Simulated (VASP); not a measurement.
# TeAs (R-3m) in VASP: notebook, part 3 of 3

VASP 6.6.1.

## 4. Single point, PBEsol

Contents of INCAR:

```
PREC = Accurate
ENCUT = 520
EDIFF = 1E-6
ISMEAR = 0
SIGMA = 0.15
LREAL = F
LASPH = T
NELM = 80
ALGO = Normal
ISIF = 2
LWAVE = F
LCHARG = T
GGA = PS
LELF = T
LVHAR = T
NBANDS = 12
```

Contents of KPOINTS:

```
Automatic mesh
0
Gamma
  16 16 16
```

Contents of POSCAR:

```
TeAs
1.0
    0.1542668613      3.0467705110      3.0467705110
    3.0467705110      0.1542668613      3.0467705110
    3.0467705110      3.0467705110      0.1542668613
Te As
1 1
Direct
    0.5000000000      0.5000000000      0.5000000000
    0.0000000000      0.0000000000      0.0000000000
```

Potentials or basis: VASP PAW PBE potentials, release 64 (Te, As).

Run with:

```console
$ cat potpaw_PBE.64/Te/POTCAR potpaw_PBE.64/As/POTCAR > POTCAR
$ mpirun -np 1 vasp_std > vasp.out
```

OUTCAR:

```text
PREC = Accurate
   ENCUT = 520
   EDIFF = 1E-6
   ISMEAR = 0
   LREAL = F
   LASPH = T
   NELM = 80
   ISIF = 2
   GGA = PS

 ion  position               nearest neighbor table
   1  0.500  0.500  0.500-   2 2.97   2 2.97   2 2.97   2 2.97   2 2.97   2 2.97
   2  0.000  0.000  0.000-   1 2.97   1 2.97   1 2.97   1 2.97   1 2.97   1 2.97

  LATTYP: Found a trigonal (rhomboedric) cell.
 ALAT       =     4.3115448923
 COS(alpha) =     0.5499279885

  Lattice vectors:

 A1 = (   0.1542668613,   3.0467705110,   3.0467705110)
 A2 = (   3.0467705110,   0.1542668613,   3.0467705110)
 A3 = (   3.0467705110,   3.0467705110,   0.1542668613)

Analysis of symmetry for initial positions (statically):
=====================================================================
 Subroutine PRICEL returns:
 Original cell was already a primitive cell.

 Routine SETGRP: Setting up the symmetry group for a
 trigonal (rhombohedral) supercell.

 Subroutine GETGRP returns: Found 12 space group operations
 (whereof 12 operations were pure point group operations)
 out of a pool of 12 trial point group operations.

The static configuration has the point symmetry D_3d.

Analysis of symmetry for dynamics (positions and initial velocities):
=====================================================================
 Subroutine PRICEL returns:
 Original cell was already a primitive cell.

 Routine SETGRP: Setting up the symmetry group for a
 trigonal (rhombohedral) supercell.

 Subroutine GETGRP returns: Found 12 space group operations
 (whereof 12 operations were pure point group operations)
 out of a pool of 12 trial point group operations.

The dynamic configuration has the point symmetry D_3d.

 Subroutine INISYM returns: Found 12 space group operations
 (whereof 12 operations are pure point group operations),
 and found     1 'primitive' translations

----------------------------------------------------------------------------------------

                                     Primitive cell

  volume of cell :      52.2728

  direct lattice vectors                    reciprocal lattice vectors
     0.154266861  3.046770511  3.046770511    -0.177128793  0.168592465  0.168592465
     3.046770511  0.154266861  3.046770511     0.168592465 -0.177128793  0.168592465
     3.046770511  3.046770511  0.154266861     0.168592465  0.168592465 -0.177128793

  length of vectors
     4.311544892  4.311544892  4.311544892     0.297020955  0.297020955  0.297020955

  position of ions in fractional coordinates (direct lattice)
     0.500000000  0.500000000  0.500000000
     0.000000000  0.000000000  0.000000000

  ion indices of the primitive-cell ions
   primitive index   ion index
                 1           1
                 2           2

----------------------------------------------------------------------------------------

 KPOINTS: Automatic mesh

Automatic generation of k-mesh.
 Grid dimensions read from file:
 generate k-points for:   16   16   16

 Generating k-lattice:

  Cartesian coordinates                     Fractional coordinates (reciprocal lattice)
    -0.011070550  0.010537029  0.010537029     0.062500000  0.000000000 -0.000000000
     0.010537029 -0.011070550  0.010537029     0.000000000  0.062500000 -0.000000000
     0.010537029  0.010537029 -0.011070550     0.000000000  0.000000000  0.062500000
[... 40 lines left out ...]
   number of dos      NEDOS =    301   number of ions     NIONS =      2
   total plane-waves  NPLWV =  32768
   dimension x,y,z NGX =    32 NGY =   32 NGZ =   32
   dimension x,y,z NGXF=    64 NGYF=   64 NGZF=   64
   ions per type =               1   1
   NGX,Y,Z   is equivalent  to a cutoff of  12.34, 12.34, 12.34 a.u.
   NGXF,Y,Z  is equivalent  to a cutoff of  24.68, 24.68, 24.68 a.u.
 SYSTEM =  unknown system
   PREC   = accura    normal or accurate (medium, high low for compatibility)
   ISTART =      0    job   : 0-new  1-cont  2-samecut
   ICHARG =      2    charge: 1-file 2-atom 10-const
   ISPIN  =      1    spin polarized calculation?
   LNONCOLLINEAR =      F non collinear calculations
   LSORBIT =      F    spin-orbit coupling
   LASPH  =      T    aspherical Exc in radial PAW
   ENCUT  =  520.0 eV  38.22 Ry    6.18 a.u.   8.02  8.02  8.02*2*pi/ulx,y,z
   NELM   =     80;   NELMIN=  2; NELMDL= -5     # of ELM steps
   EDIFF  = 0.1E-05   stopping-criterion for ELM
   LREAL  =      F    real-space projection
   EDIFFG = 0.1E-04   stopping-criterion for IOM
   NSW    =      0    number of steps for IOM
   IBRION =     -1    ionic relax: 0-MD 1-quasi-New 2-CG
   NFREE  =      0    steps in history (QN), initial steepest desc. (CG)
   ISIF   =      2    stress and relaxation
   ISYM   =      2    0-nonsym 1-usesym 2-fastsym
   POTIM  = 0.5000    time-step for ionic-motion
   TEBEG  =    0.0;   TEEND  =   0.0 temperature during run
   PSTRESS=    0.0 pullay stress
   NELECT =      11.0000    total number of electrons
   NUPDOWN=      -1.0000    fix difference up-down
   EMIN   =  10.00;   EMAX   =-10.00  energy-range for DOS
   EFERMI =   0.00;   METHOD = LEGACY
   ISMEAR =     0;   SIGMA  =   0.15  broadening in eV -4-tet -1-fermi 0-gaus
   EFERMI_NEDOS =   21; number of points for ismear=-14 and -15
   IALGO  =     38    algorithm
   IMIX   =      4    mixing-type and parameters
     AMIX     =   0.40;   BMIX     =  1.00
     AMIX_MAG =   1.60;   BMIX_MAG =  1.00
  volume/ion in A,a.u.               =      26.14       176.38
  Fermi-wavevector in a.u.,A,eV,Ry     =   0.973749  1.840120 12.900881  0.948188
  Thomas-Fermi vector in A             =   2.104154
   LORBIT       =      0    0 simple, 1 ext, 2 COOP (PROOUT), +10 PAW based schemes
   GGA     = PS    functional components
   LHFCALC =     F    Hartree Fock is set to
   AEXX    =    0.0000 exact exchange contribution
   IVDW    =     0    specifies the selected vdW correction
   LEPSILON=     F    determine dielectric tensor
   LRPA    =     F    only Hartree local field effects (RPA)
 non-spin polarized calculation
 Gauss-broadening in eV      SIGMA  =   0.15
  energy-cutoff  :      520.00
  volume of cell :       52.27
 maximum number of plane-waves:      1426
   NGX = 15   NGY = 15   NGZ = 15

 number of electron      11.0000000 magnetization

 Free energy of the ion-electron system (eV)
  ---------------------------------------------------
  ext. energy  EPLUGINS =         0.00000000
  ---------------------------------------------------
  free energy    TOTEN  =        -8.46958946 eV

  energy without entropy =       -8.45733748  energy(sigma->0) =       -8.46346347

 E-fermi :   6.2122     XC(G=0):  -9.9227

 val. band max:        6.2073500653   @ k =   0.4375   0.3750   0.3125
 cond. band min:       6.2129101607   @ k =   0.3750   0.1875   0.1250
 fundamental gap:      0.0055600955
 Fermi energy:         6.2122186483

 k-point     1 :       0.0000    0.0000    0.0000
  band No.  band energies     occupation
      1      -7.9370      2.00000
      2      -0.8280      2.00000
      3       3.1273      2.00000
      4       4.0235      2.00000
      5       4.0235      2.00000
      6       8.4869      0.00000
      7       8.4869      0.00000
      8       8.8671      0.00000
      9      10.6275      0.00000
     10      11.5563      0.00000
     11      11.5563      0.00000
     12      13.3022      0.00000
[... 331 lines left out ...]
 k-point    24 :      -0.0625    0.0625    0.0000
  band No.  band energies     occupation
      1      -7.8184      2.00000
      2      -1.1452      2.00000
      3       3.1617      2.00000
      4       3.9437      2.00000
      5       4.1763      2.00000
      6       7.8258      0.00000
      7       7.9400      0.00000
      8       8.7511      0.00000
      9      10.8943      0.00000
     10      11.2126      0.00000
     11      11.9615      0.00000
     12      13.5703      0.00000

 [... further k-points ...]

------------------------ aborting loop because EDIFF is reached ----------------------------------------

  FORCE on cell =-STRESS in cart. coord.  units (eV):
  Direction    XX          YY          ZZ          XY          YZ          ZX
  --------------------------------------------------------------------------------------
  -------------------------------------------------------------------------------------
  Total       -0.9841175     -0.9841175     -0.9841175     -0.2097492     -0.2097492     -0.2097492
  in kB      -30.1635203    -30.1635203    -30.1635203     -6.4288810     -6.4288810     -6.4288810
  external PRESSURE =     -30.1635203 kB  Pullay stress =       0.0000000 kB

 VOLUME and BASIS-vectors are now :
 -----------------------------------------------------------------------------
  energy-cutoff  :      520.00
  volume of cell :       52.27
      direct lattice vectors                 reciprocal lattice vectors
     0.154266861  3.046770511  3.046770511    -0.177128793  0.168592465  0.168592465
     3.046770511  0.154266861  3.046770511     0.168592465 -0.177128793  0.168592465
     3.046770511  3.046770511  0.154266861     0.168592465  0.168592465 -0.177128793

 POSITION                                       TOTAL-FORCE (eV/Angst)
 -----------------------------------------------------------------------------------
      3.12390      3.12390      3.12390         0.000000      0.000000     -0.000000
      0.00000      0.00000      0.00000        -0.000000     -0.000000      0.000000
 -----------------------------------------------------------------------------------
    total drift:                                0.000000     -0.000000     -0.000000

  FREE ENERGIE OF THE ION-ELECTRON SYSTEM (eV)
  ---------------------------------------------------
  free  energy   TOTEN  =        -8.4695894609 eV

  energy  without entropy=       -8.4573374781  energy(sigma->0) =       -8.46346347
```

Wall time 2.3 min (1 thread of Intel Xeon Platinum 8488C (Sapphire Rapids), shared host); peak memory 0.4 GiB.

What came out:

```yaml
Free_energy: -8.4696 eV
Pressure: -3.0 GPa
Band_gap_on_the_k_mesh: zero (an odd number of electrons rules out a gap without spin polarisation)
```

Levels at points of the mesh, in eV from the Fermi level:
| k point | band 1 | band 2 | band 3 | band 4 | band 5 | band 6 | band 7 | band 8 | band 9 | band 10 |
| --- | --- | --- | --- | --- | --- | --- | --- | --- | --- | --- |
| (0.00, 0.00, 0.00) | -14.15 | -7.04 | -3.08 | -2.19 | -2.19 | 2.27 | 2.27 | 2.65 | 4.42 | 5.34 |
| (0.50, 0.00, 0.00) | -11.73 | -11.17 | -1.99 | -1.57 | -1.47 | -1.30 | -1.07 | -0.61 | 7.99 | 8.26 |
| (0.50, 0.50, 0.00) | -11.88 | -9.46 | -6.39 | -4.63 | -4.04 | 2.20 | 3.93 | 4.18 | 5.59 | 9.12 |
| (0.50, 0.50, 0.50) | -11.99 | -11.39 | -1.28 | -1.28 | -0.83 | -0.83 | -0.83 | -0.09 | 8.05 | 8.40 |

Caveat: the cell stands under tension; the PAW data sets were made with another functional, which shifts forces and pressure a little; spin-orbit coupling is left out, which moves the levels of the heavy elements.

## 5. Single point, PBEsol

Contents of INCAR:

```
PREC = Accurate
ENCUT = 520
EDIFF = 1E-6
ISMEAR = 0
SIGMA = 0.15
LREAL = F
LASPH = T
NELM = 60
ALGO = Normal
ISIF = 2
LWAVE = F
LCHARG = F
GGA = PS
NBANDS = 12
```

KPOINTS is that of step 4.

Contents of POSCAR:

```
TeAs
1.0
    1.5702925726      3.9257314314      3.9257314314
    3.9257314314      1.5702925726      3.9257314314
    3.9257314314      3.9257314314      1.5702925726
Te As
1 1
Direct
    0.5000000000      0.5000000000      0.5000000000
    0.0000000000      0.0000000000      0.0000000000
```

Run with:

```console
$ cat potpaw_PBE.64/Te/POTCAR potpaw_PBE.64/As/POTCAR > POTCAR
$ mpirun -np 1 vasp_std > vasp.out
```

Run time: 9.5 min. Hardware: 1 thread of Intel Xeon Platinum 8375C at 2.90GHz (Ice Lake), shared host; peak memory 0.53 GiB.

The run converged. Its results:

| Item | Value |
| --- | --- |
| Free energy | -7.3923 eV |
| Pressure | -7.5 GPa |
| Band gap on the k mesh | zero (an odd number of electrons rules out a gap without spin polarisation) |

Stress tensor (GPa, compression positive):
```
-7.47 -0.76 -0.76
-0.76 -7.47 -0.76
-0.76 -0.76 -7.47
```

Levels at points of the mesh, in eV from the Fermi level:
| k point | band 1 | band 2 | band 3 | band 4 | band 5 | band 6 | band 7 | band 8 | band 9 | band 10 |
| --- | --- | --- | --- | --- | --- | --- | --- | --- | --- | --- |
| (0.00, 0.00, 0.00) | -13.80 | -10.55 | -5.73 | 2.30 | 2.30 | 3.56 | 3.57 | 3.57 | 7.43 | 9.40 |
| (0.50, 0.00, 0.00) | -10.62 | -9.93 | -4.99 | -3.58 | -1.54 | -1.00 | 0.40 | 1.12 | 5.55 | 6.26 |
| (0.50, 0.50, 0.00) | -10.79 | -9.38 | -5.99 | -4.70 | -0.30 | -0.21 | 2.31 | 2.33 | 4.20 | 4.97 |
| (0.50, 0.50, 0.50) | -13.18 | -12.00 | -2.00 | -1.17 | 2.75 | 2.75 | 2.92 | 2.92 | 8.05 | 8.20 |

Caveat: the cell stands under tension; the PAW data sets were made with another functional, which shifts forces and pressure a little; spin-orbit coupling is left out, which moves the levels of the heavy elements.

## 6. Single point, PBEsol

Contents of INCAR:

```
SYSTEM = TeAs
ALGO = Normal ; EDIFF = 1E-7
ENCUT = 520 ; GGA = PS
ISIF = 2 ; ISMEAR = 0
LASPH = .TRUE. ; LCHARG = .FALSE.
LREAL = .FALSE. ; LWAVE = .FALSE.
NBANDS = 12 ; NELM = 80
PREC = Accurate ; SIGMA = 0.15
```

Contents of KPOINTS:

```
k-points
0
G
  16 16 16
  0 0 0
```

Contents of POSCAR:

```
TeAs
1.0
   -0.6431354617      2.6834272712      2.6834272712
    2.6834272712     -0.6431354617      2.6834272712
    2.6834272712      2.6834272712     -0.6431354617
Te As
1 1
Direct
    0.5000000000      0.5000000000      0.5000000000
    0.0000000000      0.0000000000      0.0000000000
```

Potentials or basis: VASP PAW PBE potentials, release 64 (Te, As).

Run with:

```console
$ cat potpaw_PBE.64/Te/POTCAR potpaw_PBE.64/As/POTCAR > POTCAR
$ mpirun -np 1 vasp_std > vasp.out
```

Wall time 4 min (1 thread of Intel Xeon Platinum 8375C at 2.90GHz (Ice Lake), shared host); peak memory 0.4 GiB.

Results (log left out):

```
Free energy            : -8.2098 eV
Pressure               : -5.7 GPa
Band gap on the k mesh : zero (an odd number of electrons rules out a gap without spin polarisation)
```

Stress tensor (GPa, compression positive):
```
-5.74  2.78  2.78
 2.78 -5.74  2.78
 2.78  2.78 -5.74
```

Levels at points of the mesh, in eV from the Fermi level:
```
           k point  band 2  band 3  band 4  band 5  band 6  band 7  band 8  band 9
(0.00, 0.00, 0.00)   -7.48   -2.96   -2.96   -0.82    2.11    3.52    3.52    3.98
(0.50, 0.00, 0.00)  -11.14   -1.60   -1.10   -0.82   -0.74    0.40    0.84    7.23
(0.50, 0.50, 0.00)   -9.44   -5.96   -5.11   -2.20    2.77    3.27    3.83    4.39
(0.50, 0.50, 0.50)  -10.16   -2.71   -2.58   -2.58   -2.04   -2.04   -1.99   10.06
```

Caveat: the cell stands under tension; the PAW data sets were made with another functional, which shifts forces and pressure a little; spin-orbit coupling is left out, which moves the levels of the heavy elements.

## 7. Overview

```tsv
cell	gap on the mesh (eV)	pressure (GPa)
a = 5.286 Å, angles 38.9°, 2 atoms	none	-7.2
a = 4.101 Å, angles 63.2°, 2 atoms	none	-3.0
a = 4.312 Å, angles 56.6°, 2 atoms	none	-3.0
a = 5.770 Å, angles 33.6°, 2 atoms	none	-7.5
a = 3.849 Å, angles 75.3°, 2 atoms	none	-5.7
```

Alike in all rows: task single point; level PBEsol; potentials or basis VASP PAW PBE potentials, release 64 (Te, As); no spin polarisation; k mesh 16 × 16 × 16; cutoff (eV) 520; smearing gaussian 0.15 eV.

Caveats: the cell stands under tension; the PAW data sets were made with another functional, which shifts forces and pressure a little; spin-orbit coupling is left out, which moves the levels of the heavy elements.

Total energies depend on the potentials used, so only differences within one code and one set of settings carry meaning.
